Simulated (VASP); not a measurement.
# TiAu (Pm-3m) in VASP: further runs, part 2 of 2

VASP 6.6.1. The steps go on from the part before.

### Step 4. Single point, PBEsol (17.92 Å³/atom)

This run uses another cell than the first one, of 17.92 Å³/atom.

File INCAR:

```
  PREC = Accurate
  ENCUT = 520
  EDIFF = 1E-7
  ISMEAR = -1
  SIGMA = 0.08
  LREAL = F
  LASPH = T
  NELM = 100
  ALGO = Normal
  ISIF = 2
  LWAVE = F
  LCHARG = T
  GGA = PS
  LELF = T
  LVHAR = T
  NBANDS = 18
```

File KPOINTS:

```
Automatic mesh
0
Gamma
  10 10 10
```

File POSCAR:

```
TiAu
1.0
    3.2968207000      0.0000000000      0.0000000000
    0.0000000000      3.2968207000      0.0000000000
    0.0000000000      0.0000000000      3.2968207000
Ti Au
1 1
Direct
    0.5000000000      0.5000000000      0.5000000000
    0.0000000000      0.0000000000      0.0000000000
```

The run is started by

```
$ cat potpaw_PBE.64/Ti_sv/POTCAR potpaw_PBE.64/Au/POTCAR > POTCAR
$ mpirun -np 1 vasp_std > vasp.out
```

Run time: 25 s. Hardware: 1 thread of Intel Xeon Platinum 8488C (Sapphire Rapids), shared host; peak memory 0.18 GiB.

It converged, with:

```yaml
Free_energy: -12.8934 eV
Pressure: -9.7 GPa
Band_gap_on_the_k_mesh: zero (an odd number of electrons rules out a gap without spin polarisation)
```

Levels at points of the mesh, in eV from the Fermi level:
```
           k point  band 8  band 9  band 10  band 11  band 12  band 13  band 14  band 15  band 16  band 17
(0.00, 0.00, 0.00)   -4.21   -4.21    -4.21     0.26     0.26     1.84     1.84     1.84     6.53     6.53
(0.50, 0.00, 0.00)   -4.58   -3.94    -3.74    -2.39    -0.70     0.26     0.26     1.37     2.45    12.48
(0.50, 0.50, 0.00)   -4.96   -3.25    -2.04    -0.28    -0.28     0.66     1.81     1.81     2.03     4.69
(0.50, 0.50, 0.50)   -3.21   -3.21    -1.78    -1.78    -1.78     2.08     2.08     2.14     7.27     7.27
```

Caveat: the pressure is far from zero, so the cell isn’t at rest at this level; the potentials were made for another functional, which shifts forces and pressure; spin-orbit coupling is left out, which moves the levels of the heavy elements.

### Step 5. Single point, PBEsol (18.26 Å³/atom)

This run uses another cell than the first one, of 18.26 Å³/atom.

File INCAR:

```
SYSTEM = TiAu
PREC = Accurate
ENCUT = 520
EDIFF = 1E-6
ISMEAR = -1
SIGMA = 0.08
LREAL = .False.
LASPH = .True.
NELM = 100
ALGO = Normal
ISIF = 2
LWAVE = .False.
LCHARG = .True.
GGA = PS
LELF = .True.
LVHAR = .True.
NBANDS = 18
```

File KPOINTS:

```
regular mesh
0
Gamma
  10 10 10
  0 0 0
```

File POSCAR:

```
TiAu
1.0
    3.3178201242      0.0000000000      0.0000000000
    0.0000000000      3.3178201242      0.0000000000
    0.0000000000      0.0000000000      3.3178201242
Ti Au
1 1
Direct
    0.5000000000      0.5000000000      0.5000000000
    0.0000000000      0.0000000000      0.0000000000
```

Potentials or basis: VASP PAW PBE potentials, release 64 (Ti_sv, Au).

The run is started by

```
$ cat potpaw_PBE.64/Ti_sv/POTCAR potpaw_PBE.64/Au/POTCAR > POTCAR
$ mpirun -np 1 vasp_std > vasp.out
```

OUTCAR:

```text
SYSTEM = TiAu
   PREC = Accurate
   ENCUT = 520
   EDIFF = 1E-6
   ISMEAR = -1
   LREAL = .False.
   LASPH = .True.
   NELM = 100
   ISIF = 2
   GGA = PS

 ion  position               nearest neighbor table
   1  0.500  0.500  0.500-   2 2.87   2 2.87   2 2.87   2 2.87   2 2.87   2 2.87   2 2.87   2 2.87

   2  0.000  0.000  0.000-   1 2.87   1 2.87   1 2.87   1 2.87   1 2.87   1 2.87   1 2.87   1 2.87

  LATTYP: Found a simple cubic cell.
 ALAT       =     3.3178201242

  Lattice vectors:

 A1 = (   3.3178201242,   0.0000000000,   0.0000000000)
 A2 = (   0.0000000000,   3.3178201242,   0.0000000000)
 A3 = (   0.0000000000,   0.0000000000,   3.3178201242)

Analysis of symmetry for initial positions (statically):
=====================================================================
 Subroutine PRICEL returns:
 Original cell was already a primitive cell.

 Routine SETGRP: Setting up the symmetry group for a
 simple cubic supercell.

 Subroutine GETGRP returns: Found 48 space group operations
 (whereof 48 operations were pure point group operations)
 out of a pool of 48 trial point group operations.

The static configuration has the point symmetry O_h .

Analysis of symmetry for dynamics (positions and initial velocities):
=====================================================================
 Subroutine PRICEL returns:
 Original cell was already a primitive cell.

 Routine SETGRP: Setting up the symmetry group for a
 simple cubic supercell.

 Subroutine GETGRP returns: Found 48 space group operations
 (whereof 48 operations were pure point group operations)
 out of a pool of 48 trial point group operations.

The dynamic configuration has the point symmetry O_h .

 Subroutine INISYM returns: Found 48 space group operations
[... 104 lines left out ...]
   ISYM   =      2    0-nonsym 1-usesym 2-fastsym
   POTIM  = 0.5000    time-step for ionic-motion
   TEBEG  =    0.0;   TEEND  =   0.0 temperature during run
   PSTRESS=    0.0 pullay stress
   NELECT =      23.0000    total number of electrons
   NUPDOWN=      -1.0000    fix difference up-down
   EMIN   =  10.00;   EMAX   =-10.00  energy-range for DOS
   EFERMI =   0.00;   METHOD = LEGACY
   ISMEAR =    -1;   SIGMA  =   0.08  broadening in eV -4-tet -1-fermi 0-gaus
   EFERMI_NEDOS =   21; number of points for ismear=-14 and -15
   IALGO  =     38    algorithm
   IMIX   =      4    mixing-type and parameters
     AMIX     =   0.40;   BMIX     =  1.00
     AMIX_MAG =   1.60;   BMIX_MAG =  1.00
  volume/ion in A,a.u.               =      18.26       123.23
  Fermi-wavevector in a.u.,A,eV,Ry     =   1.403238  2.651735 26.790910  1.969076
  Thomas-Fermi vector in A             =   2.525920
   LORBIT       =      0    0 simple, 1 ext, 2 COOP (PROOUT), +10 PAW based schemes
   GGA     = PS    functional components
   LHFCALC =     F    Hartree Fock is set to
   AEXX    =    0.0000 exact exchange contribution
   IVDW    =     0    specifies the selected vdW correction
   LEPSILON=     F    determine dielectric tensor
   LRPA    =     F    only Hartree local field effects (RPA)
 non-spin polarized calculation
  energy-cutoff  :      520.00
  volume of cell :       36.52
 maximum number of plane-waves:      1021
 NGX is ok and might be reduce to    28
   NGX = 13   NGY = 13   NGZ = 13

 number of electron      22.9999998 magnetization

 Free energy of the ion-electron system (eV)
  ---------------------------------------------------
  ext. energy  EPLUGINS =         0.00000000
  ---------------------------------------------------
  free energy    TOTEN  =       -12.84758590 eV

  energy without entropy =      -12.77045014  energy(sigma->0) =      -12.80901802

 E-fermi :   8.3902     XC(G=0): -11.9483

 val. band max:        8.3868485594   @ k =   0.3000   0.2000   0.0000
 cond. band min:       8.4086844684   @ k =   0.5000   0.2000   0.2000
 fundamental gap:      0.0218359090
 Fermi energy:         8.3901630675

 k-point     1 :       0.0000    0.0000    0.0000
  band No.  band energies     occupation
      1     -48.9614      2.00000
      2     -25.2360      2.00000
      3     -25.2360      2.00000
      4     -25.2360      2.00000
      5       0.1030      2.00000
      6       2.5725      2.00000
[... 481 lines left out ...]
      5       1.6660      2.00000
      6       3.0334      2.00000
[... 10 lines left out ...]
     17      16.4372      0.00000
     18      17.1187      0.00000

 [... further k-points ...]
[... 5 lines left out ...]
  --------------------------------------------------------------------------------------
  -------------------------------------------------------------------------------------
  Total       -2.6809287     -2.6809287     -2.6809287     -0.0000000     -0.0000000      0.0000000
  in kB     -117.6081253   -117.6081253   -117.6081253     -0.0000000     -0.0000000      0.0000000
  external PRESSURE =    -117.6081253 kB  Pullay stress =       0.0000000 kB

 VOLUME and BASIS-vectors are now :
 -----------------------------------------------------------------------------
  energy-cutoff  :      520.00
  volume of cell :       36.52
      direct lattice vectors                 reciprocal lattice vectors
     3.317820124  0.000000000  0.000000000     0.301402717  0.000000000  0.000000000
     0.000000000  3.317820124  0.000000000     0.000000000  0.301402717  0.000000000
     0.000000000  0.000000000  3.317820124     0.000000000  0.000000000  0.301402717

 POSITION                                       TOTAL-FORCE (eV/Angst)
 -----------------------------------------------------------------------------------
      1.65891      1.65891      1.65891         0.000000      0.000000      0.000000
      0.00000      0.00000      0.00000         0.000000      0.000000      0.000000
 -----------------------------------------------------------------------------------
    total drift:                                0.000000      0.000000      0.000000

  FREE ENERGIE OF THE ION-ELECTRON SYSTEM (eV)
  ---------------------------------------------------
  free  energy   TOTEN  =       -12.8475858963 eV

  energy  without entropy=      -12.7704501444  energy(sigma->0) =      -12.80901802
```

OSZICAR:

```text
N       E                     dE             d eps       ncg     rms          rms(c)
DAV:   1     0.203681092043E+03    0.20368E+03   -0.11686E+04  2024   0.139E+03
DAV:   2     0.551036231399E+00   -0.20313E+03   -0.19716E+03  2110   0.371E+02
DAV:   3    -0.143956037099E+02   -0.14947E+02   -0.14752E+02  3074   0.906E+01
DAV:   4    -0.150646600041E+02   -0.66906E+00   -0.66483E+00  2504   0.153E+01
DAV:   5    -0.150833340808E+02   -0.18674E-01   -0.18668E-01  2454   0.250E+00    0.108E+01
DAV:   6    -0.130540302294E+02    0.20293E+01   -0.84587E+00  2154   0.273E+01    0.370E+00
DAV:   7    -0.129300778246E+02    0.12395E+00   -0.17891E+00  2144   0.123E+01    0.343E+00
DAV:   8    -0.128525034610E+02    0.77574E-01   -0.31900E-01  2222   0.488E+00    0.154E+00
DAV:   9    -0.128480468515E+02    0.44566E-02   -0.27465E-02  2330   0.188E+00    0.177E-01
DAV:  10    -0.128475669008E+02    0.47995E-03   -0.34655E-03  2286   0.514E-01    0.726E-02
DAV:  11    -0.128476026936E+02   -0.35793E-04   -0.41850E-04  2332   0.169E-01    0.334E-02
DAV:  12    -0.128475852454E+02    0.17448E-04   -0.54268E-05  2338   0.855E-02    0.143E-02
DAV:  13    -0.128475858963E+02   -0.65089E-06   -0.66948E-06  2096   0.249E-02
   1 F= -.12847586E+02 E0= -.12809018E+02  d E =-.771358E-01
```

stdout:

```text
POSCAR found type information on POSCAR TiAu
 POSCAR found :  2 types and       2 ions
 scaLAPACK will be used
 -----------------------------------------------------------------------------
|                                                                             |
|                                                                             |
|     You enforced a specific xc type in the INCAR file but a different       |
|     I HOPE YOU KNOW WHAT YOU ARE DOING!                                     |
|                                                                             |
 -----------------------------------------------------------------------------

 LDA part: xc-table for (Slater+PW92), standard interpolation
 POSCAR, INCAR and KPOINTS ok, starting setup
 FFT: planning ... GRIDC
 FFT: planning ... GRID_SOFT
 FFT: planning ... GRID
 WAVECAR not read
 entering main loop
```

Wall time 22 s (1 thread of Intel Xeon Platinum 8488C (Sapphire Rapids), shared host); peak memory 0.18 GiB.

What came out:

```
Free energy            : -12.8476 eV
Pressure               : -11.8 GPa
Band gap on the k mesh : zero (an odd number of electrons rules out a gap without spin polarisation)
```

Caveat: the pressure is far from zero, so the cell isn’t at rest at this level; the potentials were made for another functional, which shifts forces and pressure; spin-orbit coupling is left out, which moves the levels of the heavy elements.

### Step 6. Overview

| cell | gap on the mesh (eV) | pressure (GPa) |
| --- | --- | --- |
| a = 3.265 Å, 2 atoms | none | -6.2 |
| a = 3.276 Å, 2 atoms | none | -7.5 |
| a = 3.297 Å, 2 atoms | none | -9.7 |
| a = 3.318 Å, 2 atoms | none | -11.8 |

Alike in all rows: task single point; level PBEsol; potentials or basis VASP PAW PBE potentials, release 64 (Ti_sv, Au); no spin polarisation; k mesh 10 × 10 × 10; cutoff (eV) 520; smearing fermi-dirac 0.08 eV.

Caveats: the pressure is far from zero, so the cell isn’t at rest at this level; the potentials were made for another functional, which shifts forces and pressure; spin-orbit coupling is left out, which moves the levels of the heavy elements.

Total energies depend on the potentials used, so only differences within one code and one set of settings carry meaning.
